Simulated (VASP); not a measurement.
# K2TeCl6 (I4/mmm) in VASP: further runs

The runs below take K2TeCl6 through single point, with PBE.

Everything below comes from runs of VASP 6.6.1. Logs are shortened: lines on timing, memory, paths and dates and some standing lists are left out, and cuts for length are marked.

## 1. The structure

The structure is tetragonal, space group I4/mmm (No. 139). Conventional cell: a = 7.107 Å, b = 7.107 Å, c = 10.051 Å, α = 90.00°, β = 90.00°, γ = 90.00°. Te (site symmetry 4/mmm) has 6 Cl at 2.51 to 2.52 Å as nearest neighbours. Around K (site symmetry -4m2) lie 12 Cl at 3.55 Å. Cl (site symmetry 4mm) has 1 Te at 2.51 Å as nearest neighbours. Cl (site symmetry m2m) is surrounded by 1 Te at 2.52 Å.

## 2. Single point, PBE

INCAR reads:

```
SYSTEM = K2TeCl6
PREC = Accurate ; ENCUT = 520
EDIFF = 1E-7 ; ISMEAR = -1
SIGMA = 0.1 ; LREAL = .FALSE.
LASPH = .TRUE. ; NELM = 100
ALGO = Fast ; ISIF = 2
LWAVE = .FALSE. ; LCHARG = .FALSE.
GGA = PE ; NBANDS = 43
```

KPOINTS reads:

```
Automatic mesh
0
G
  4 4 4
  0 0 0
```

POSCAR reads:

```
K2TeCl6
1.0
    0.0000000000      7.1071750000      0.0000000000
    7.1071750000      0.0000000000      0.0000000000
    3.5535870000      3.5535870000     -5.0255750000
Te K Cl
1 2 6
Direct
    0.0000000000      0.0000000000      0.0000000000
    0.2500000000      0.7500000000      0.5000000000
    0.7500000000      0.2500000000      0.5000000000
    0.2500000000      0.2500000000      0.5000000000
    0.7500000000      0.7500000000      0.5000000000
    0.2510000000      0.2510000000      0.0000000000
    0.2510000000      0.7490000000      0.0000000000
    0.7490000000      0.7490000000      0.0000000000
    0.7490000000      0.2510000000      0.0000000000
```

Potentials or basis: VASP PAW PBE potentials, release 64 (Te, K_sv, Cl).

Command:

```console
> cat potpaw_PBE.64/Te/POTCAR potpaw_PBE.64/K_sv/POTCAR potpaw_PBE.64/Cl/POTCAR > POTCAR
> mpirun -np 1 vasp_std > vasp.out
```

OUTCAR:

```text
SYSTEM = K2TeCl6
   PREC = Accurate
   ENCUT = 520
   EDIFF = 1E-7
   ISMEAR = -1
   LREAL = .FALSE.
   LASPH = .TRUE.
   NELM = 100
   ISIF = 2
   GGA = PE

 ion  position               nearest neighbor table
   1  0.000  0.000  0.000-   5 2.51   4 2.51   7 2.52   8 2.52   9 2.52   6 2.52
   2  0.250  0.750  0.500-
   3  0.750  0.250  0.500-
   4  0.250  0.250  0.500-   1 2.51
   5  0.750  0.750  0.500-   1 2.51
   6  0.251  0.251  0.000-   1 2.52
   7  0.251  0.749  0.000-   1 2.52
   8  0.749  0.749  0.000-   1 2.52
   9  0.749  0.251  0.000-   1 2.52

  LATTYP: Found a face centered cubic cell.
 ALAT       =    10.0511059306

  Lattice vectors:

 A1 = (   3.5535870000,   3.5535870000,  -5.0255750000)
 A2 = (  -3.5535880000,   3.5535870000,  -5.0255750000)
 A3 = (   0.0000000000,   7.1071750000,   0.0000000000)

Analysis of symmetry for initial positions (statically):
=====================================================================
 Subroutine PRICEL returns:
 Original cell was already a primitive cell.

 Routine SETGRP: Setting up the symmetry group for a
 face centered cubic supercell.

 Subroutine GETGRP returns: Found 16 space group operations
 (whereof 16 operations were pure point group operations)
 out of a pool of 48 trial point group operations.

The static configuration has the point symmetry D_4h.

Analysis of symmetry for dynamics (positions and initial velocities):
=====================================================================
 Subroutine PRICEL returns:
 Original cell was already a primitive cell.

 Routine SETGRP: Setting up the symmetry group for a
 face centered cubic supercell.

 Subroutine GETGRP returns: Found 16 space group operations
 (whereof 16 operations were pure point group operations)
 out of a pool of 48 trial point group operations.

The dynamic configuration has the point symmetry D_4h.

 Subroutine INISYM returns: Found 16 space group operations
 (whereof 16 operations are pure point group operations),
 and found     1 'primitive' translations

----------------------------------------------------------------------------------------

                                     Primitive cell

  volume of cell :     253.8515

  direct lattice vectors                    reciprocal lattice vectors
     0.000000000  7.107175000  0.000000000     0.000000000  0.140702881  0.099491089
     7.107175000  0.000000000  0.000000000     0.140702881  0.000000000  0.099491089
     3.553587000  3.553587000 -5.025575000     0.000000000  0.000000000 -0.198982206

  length of vectors
     7.107175000  7.107175000  7.107205162     0.172324628  0.172324628  0.198982206

  position of ions in fractional coordinates (direct lattice)
     0.000000000  0.000000000  0.000000000
     0.250000000  0.750000000  0.500000000
     0.750000000  0.250000000  0.500000000
     0.250000000  0.250000000  0.500000000
     0.750000000  0.750000000  0.500000000
     0.251000000  0.251000000  0.000000000
     0.251000000  0.749000000  0.000000000
     0.749000000  0.749000000  0.000000000
     0.749000000  0.251000000  0.000000000

  ion indices of the primitive-cell ions
   primitive index   ion index
                 1           1
                 2           2
                 3           3
                 4           4
                 5           5
                 6           6
                 7           7
                 8           8
                 9           9

----------------------------------------------------------------------------------------

 KPOINTS: Automatic mesh

Automatic generation of k-mesh.
 Grid dimensions read from file:
 generate k-points for:    4    4    4

 Generating k-lattice:

  Cartesian coordinates                     Fractional coordinates (reciprocal lattice)
     0.000000000  0.035175720  0.024872772     0.250000000  0.000000000  0.000000000
     0.035175720  0.000000000  0.024872772     0.000000000  0.250000000  0.000000000
     0.000000000  0.000000000 -0.049745552     0.000000000  0.000000000  0.250000000

  Length of vectors
     0.043081157  0.043081157  0.049745552

  Shift w.r.t. Gamma in fractional coordinates (k-lattice)
     0.000000000  0.000000000  0.000000000

 Subroutine IBZKPT returns following result:
 ===========================================

 Found     13 irreducible k-points:

 Following reciprocal coordinates:
            Coordinates               Weight
  0.000000  0.000000  0.000000      1.000000
  0.250000  0.000000 -0.000000      8.000000
  0.500000  0.000000 -0.000000      4.000000
  0.250000  0.250000 -0.000000      8.000000
  0.500000  0.250000 -0.000000     16.000000
 -0.250000  0.250000  0.000000      4.000000
  0.500000  0.500000 -0.000000      2.000000
  0.000000  0.000000  0.250000      2.000000
  0.500000  0.000000  0.250000      4.000000
 -0.250000  0.000000  0.250000      8.000000
  0.500000  0.500000  0.250000      2.000000
 -0.250000 -0.250000  0.250000      4.000000
  0.000000  0.000000  0.500000      1.000000
   k-points           NKPTS =     13   k-points in BZ     NKDIM =     13   number of bands    NBANDS=     43
   number of dos      NEDOS =    301   number of ions     NIONS =      9
   total plane-waves  NPLWV = 157464
   dimension x,y,z NGX =    54 NGY =   54 NGZ =   54
   dimension x,y,z NGXF=   108 NGYF=  108 NGZF=  108
   ions per type =               1   2   6
   NGX,Y,Z   is equivalent  to a cutoff of  12.63, 12.63, 12.63 a.u.
   NGXF,Y,Z  is equivalent  to a cutoff of  25.26, 25.26, 25.26 a.u.
 SYSTEM =  K2TeCl6
   PREC   = accura    normal or accurate (medium, high low for compatibility)
   ISTART =      0    job   : 0-new  1-cont  2-samecut
   ICHARG =      2    charge: 1-file 2-atom 10-const
   ISPIN  =      1    spin polarized calculation?
   LNONCOLLINEAR =      F non collinear calculations
   LSORBIT =      F    spin-orbit coupling
   LASPH  =      T    aspherical Exc in radial PAW
   ENCUT  =  520.0 eV  38.22 Ry    6.18 a.u.  13.21 13.21 13.21*2*pi/ulx,y,z
   NELM   =    100;   NELMIN=  2; NELMDL= -5     # of ELM steps
   EDIFF  = 0.1E-06   stopping-criterion for ELM
   LREAL  =      F    real-space projection
   EDIFFG = 0.1E-05   stopping-criterion for IOM
   NSW    =      0    number of steps for IOM
   IBRION =     -1    ionic relax: 0-MD 1-quasi-New 2-CG
   NFREE  =      0    steps in history (QN), initial steepest desc. (CG)
   ISIF   =      2    stress and relaxation
   ISYM   =      2    0-nonsym 1-usesym 2-fastsym
   POTIM  = 0.5000    time-step for ionic-motion
   TEBEG  =    0.0;   TEEND  =   0.0 temperature during run
   PSTRESS=    0.0 pullay stress
   NELECT =      66.0000    total number of electrons
   NUPDOWN=      -1.0000    fix difference up-down
   EMIN   =  10.00;   EMAX   =-10.00  energy-range for DOS
   EFERMI =   0.00;   METHOD = LEGACY
   ISMEAR =    -1;   SIGMA  =   0.10  broadening in eV -4-tet -1-fermi 0-gaus
   EFERMI_NEDOS =   21; number of points for ismear=-14 and -15
   IALGO  =     68    algorithm
   IMIX   =      4    mixing-type and parameters
     AMIX     =   0.40;   BMIX     =  1.00
     AMIX_MAG =   1.60;   BMIX_MAG =  1.00
  volume/ion in A,a.u.               =      28.21       190.34
  Fermi-wavevector in a.u.,A,eV,Ry     =   1.044872  1.974521 14.854248  1.091756
  Thomas-Fermi vector in A             =   2.179643
   LORBIT       =      0    0 simple, 1 ext, 2 COOP (PROOUT), +10 PAW based schemes
   GGA     = PE    functional components
   LHFCALC =     F    Hartree Fock is set to
   AEXX    =    0.0000 exact exchange contribution
   IVDW    =     0    specifies the selected vdW correction
   LEPSILON=     F    determine dielectric tensor
   LRPA    =     F    only Hartree local field effects (RPA)
 non-spin polarized calculation
 RMM-DIIS sequential band-by-band and
  energy-cutoff  :      520.00
  volume of cell :      253.85
 maximum number of plane-waves:      6855
 NGX is ok and might be reduce to    54
   NGX = 27   NGY = 27   NGZ = 27

 number of electron      65.9999995 magnetization

 Free energy of the ion-electron system (eV)
  ---------------------------------------------------
  ext. energy  EPLUGINS =         0.00000000
  ---------------------------------------------------
  free energy    TOTEN  =       -27.35341769 eV

  energy without entropy =      -27.35341411  energy(sigma->0) =      -27.35341590

 E-fermi :   2.3212     XC(G=0):  -8.1376

 val. band max:        1.0293519342   @ k =   0.5000   0.5000   0.2500
 cond. band min:       3.4989880568   @ k =   0.5000   0.0000  -0.0000
 fundamental gap:      2.4696361225
 Fermi energy:         2.3212003858

 k-point     1 :       0.0000    0.0000    0.0000
  band No.  band energies     occupation
      1     -27.9230      2.00000
      2     -27.9213      2.00000
      3     -14.4935      2.00000
      4     -13.1840      2.00000
      5     -13.1551      2.00000
      6     -13.1551      2.00000
[... 35 lines left out ...]
     42       7.6797      0.00000
     43       7.6812      0.00000

 k-point     2 :       0.2500    0.0000   -0.0000
  band No.  band energies     occupation
      1     -27.9227      2.00000
      2     -27.9215      2.00000
      3     -14.4520      2.00000
      4     -13.2701      2.00000
      5     -13.1426      2.00000
      6     -13.1241      2.00000
[... 35 lines left out ...]
     42       8.0764      0.00000
     43       8.1350      0.00000

 k-point     3 :       0.5000    0.0000   -0.0000
  band No.  band energies     occupation
      1     -27.9221      2.00000
      2     -27.9221      2.00000
      3     -14.4041      2.00000
      4     -13.3757      2.00000
      5     -13.1020      2.00000
      6     -13.0812      2.00000
[... 413 lines left out ...]
      6     -13.1816      2.00000
[... 35 lines left out ...]
     42       8.7299      0.00000
     43       8.9700      0.00000

 k-point    13 :       0.0000    0.0000    0.5000
  band No.  band energies     occupation
      1     -27.9224      2.00000
      2     -27.9218      2.00000
      3     -14.3787      2.00000
      4     -13.2044      2.00000
      5     -13.1875      2.00000
      6     -13.1875      2.00000
[... 35 lines left out ...]
     42       9.0577      0.00000
     43       9.1350      0.00000

------------------------ aborting loop because EDIFF is reached ----------------------------------------

  FORCE on cell =-STRESS in cart. coord.  units (eV):
  Direction    XX          YY          ZZ          XY          YZ          ZX
  --------------------------------------------------------------------------------------
  -------------------------------------------------------------------------------------
  Total        3.2900658      3.2900658      3.6618144      0.0000000      0.0000004      0.0000004
  in kB       20.7651654     20.7651654     23.1114471      0.0000000      0.0000023      0.0000023
  external PRESSURE =      21.5472593 kB  Pullay stress =       0.0000000 kB

 VOLUME and BASIS-vectors are now :
 -----------------------------------------------------------------------------
  energy-cutoff  :      520.00
  volume of cell :      253.85
      direct lattice vectors                 reciprocal lattice vectors
     0.000000000  7.107175000  0.000000000     0.000000000  0.140702881  0.099491089
     7.107175000  0.000000000  0.000000000     0.140702881  0.000000000  0.099491089
     3.553587000  3.553587000 -5.025575000     0.000000000  0.000000000 -0.198982206

 POSITION                                       TOTAL-FORCE (eV/Angst)
 -----------------------------------------------------------------------------------
      0.00000      0.00000      0.00000        -0.000000     -0.000000      0.000000
      7.10717      3.55359     -2.51279        -0.000000     -0.000000      0.000000
      3.55359      7.10717     -2.51279        -0.000000     -0.000000      0.000000
      3.55359      3.55359     -2.51279         0.000000      0.000000      0.333360
      7.10717      7.10717     -2.51279        -0.000000     -0.000000     -0.333360
      1.78390      1.78390      0.00000         0.174014      0.174014      0.000000
      5.32327      1.78390      0.00000        -0.174014      0.174014      0.000000
      5.32327      5.32327      0.00000        -0.174014     -0.174014      0.000000
      1.78390      5.32327      0.00000         0.174014     -0.174014     -0.000000
 -----------------------------------------------------------------------------------
    total drift:                                0.000000     -0.000000      0.000000

  FREE ENERGIE OF THE ION-ELECTRON SYSTEM (eV)
  ---------------------------------------------------
  free  energy   TOTEN  =       -27.3534176856 eV

  energy  without entropy=      -27.3534141081  energy(sigma->0) =      -27.35341590
```

It took 2.3 min on 1 thread of Intel Xeon 6975P-C (Granite Rapids), shared host; peak memory 0.46 GiB.

Results:

- Free energy: -27.3534 eV
- Pressure: 2.2 GPa
- Largest force: 0.333 eV/Å
- Band gap on the k mesh: 2.47 eV, indirect (least direct gap 2.75 eV)

Forces in eV/Å, atoms in the order of the input:
```
Te   0.000  0.000  0.000
K    0.000  0.000  0.000
K    0.000  0.000  0.000
Cl   0.000  0.000  0.333
Cl   0.000  0.000 -0.333
Cl   0.174  0.174  0.000
Cl  -0.174  0.174  0.000
Cl  -0.174 -0.174  0.000
Cl   0.174 -0.174  0.000
```

Caveat: spin-orbit coupling is left out, which moves the levels of the heavy elements.

## 3. Single point, PBE

INCAR reads:

```
  PREC = Accurate
  ENCUT = 520
  EDIFF = 1E-6
  ISMEAR = -1
  SIGMA = 0.1
  LREAL = F
  LASPH = T
  NELM = 100
  ALGO = Fast
  ISIF = 2
  LWAVE = F
  LCHARG = F
  GGA = PE
  NBANDS = 43
```

KPOINTS reads:

```
regular mesh
0
Gamma
  4 4 4
```

POSCAR is that of step 2.

Potentials or basis: VASP PAW PBE potentials, release 64 (Te, K_sv, Cl).

Command:

```console
> cat potpaw_PBE.64/Te/POTCAR potpaw_PBE.64/K_sv/POTCAR potpaw_PBE.64/Cl/POTCAR > POTCAR
> mpirun -np 1 vasp_std > vasp.out
```

Run time: 1.9 min. Hardware: 1 thread of Intel Xeon 6975P-C (Granite Rapids), shared host; peak memory 0.45 GiB.

Results (log left out):

```
Free energy            : -27.3534 eV
Pressure               : 2.2 GPa
Largest force          : 0.334 eV/Å
Band gap on the k mesh : 2.47 eV, indirect (least direct gap 2.75 eV)
```

Forces on the atoms (eV/Å):
```
Te   0.000  0.000  0.000
K    0.000  0.000  0.000
K    0.000  0.000  0.000
Cl   0.000  0.000  0.334
Cl   0.000  0.000 -0.334
Cl   0.174  0.174  0.000
Cl  -0.174  0.174  0.000
Cl  -0.174 -0.174  0.000
Cl   0.174 -0.174  0.000
```

Stress tensor (GPa, compression positive):
```
2.08 0.00 0.00
0.00 2.08 0.00
0.00 0.00 2.31
```

Levels at points of the mesh, in eV from the valence-band top:
```tsv
k point	band 29	band 30	band 31	band 32	band 33	band 34	band 35	band 36	band 37	band 38
(0.00, 0.00, 0.00)	-1.60	-1.23	-1.02	-1.02	-1.01	2.89	2.89	2.95	4.41	5.70
(0.50, 0.00, 0.00)	-1.45	-1.36	-1.36	-1.34	-0.28	2.47	3.62	3.66	5.94	6.06
(0.50, 0.50, 0.00)	-1.93	-1.69	-1.68	-1.04	0.00	3.28	3.34	3.54	6.38	6.60
(0.00, 0.00, 0.50)	-1.93	-1.68	-1.68	-1.03	-0.01	3.28	3.28	3.61	6.37	6.60
```

Caveat: spin-orbit coupling is left out, which moves the levels of the heavy elements. As with any semilocal functional, this PBE gap is likely too small.

## 4. Single point, PBE

INCAR reads:

```
PREC     = Accurate       # precision mode
ENCUT    = 520            # plane-wave cutoff, eV
EDIFF    = 1E-7           # SCF threshold, eV
ISMEAR   = -1             # smearing method
SIGMA    = 0.1            # smearing width, eV
LREAL    = False          # projectors in reciprocal space
LASPH    = True           # aspherical terms in the spheres
NELM     = 100            # most SCF steps
ALGO     = Fast           # electronic algorithm
ISIF     = 2              # what is computed and relaxed
LWAVE    = False          # write WAVECAR
LCHARG   = False          # write CHGCAR
GGA      = PE             # functional
NBANDS   = 43             # bands
```

KPOINTS reads:

```
Automatic mesh
0
Gamma
  4 4 4
```

POSCAR is that of step 3.

Command:

```console
> cat potpaw_PBE.64/Te/POTCAR potpaw_PBE.64/K_sv/POTCAR potpaw_PBE.64/Cl/POTCAR > POTCAR
> mpirun -np 1 vasp_std > vasp.out
```

Wall time 2.2 min (1 thread of Intel Xeon 6975P-C (Granite Rapids), shared host); peak memory 0.46 GiB.

It converged, with:

```yaml
Free_energy: -27.3534 eV
Pressure: 2.2 GPa
Largest_force: 0.333 eV/Å
Band_gap_on_the_k_mesh: 2.47 eV, indirect (least direct gap 2.75 eV)
```

Forces in eV/Å, atoms in the order of the input:
```
Te   0.000  0.000  0.000
K    0.000  0.000  0.000
K    0.000  0.000  0.000
Cl   0.000  0.000  0.333
Cl   0.000  0.000 -0.333
Cl   0.174  0.174  0.000
Cl  -0.174  0.174  0.000
Cl  -0.174 -0.174  0.000
Cl   0.174 -0.174  0.000
```

Stress tensor (GPa, compression positive):
```
2.08 0.00 0.00
0.00 2.08 0.00
0.00 0.00 2.31
```

Levels at points of the mesh, in eV from the valence-band top:
```csv
k point,band 30,band 31,band 32,band 33,band 34,band 35,band 36,band 37
"(0.00, 0.00, 0.00)",-1.23,-1.02,-1.02,-1.01,2.89,2.89,2.95,4.41
"(0.50, 0.00, 0.00)",-1.36,-1.36,-1.34,-0.28,2.47,3.62,3.66,5.94
"(0.50, 0.50, 0.00)",-1.69,-1.68,-1.04,0.00,3.28,3.34,3.54,6.38
"(0.00, 0.00, 0.50)",-1.68,-1.68,-1.03,-0.01,3.28,3.28,3.61,6.37
```

Caveat: spin-orbit coupling is left out, which moves the levels of the heavy elements.

(Continued in part 2 of 2.)
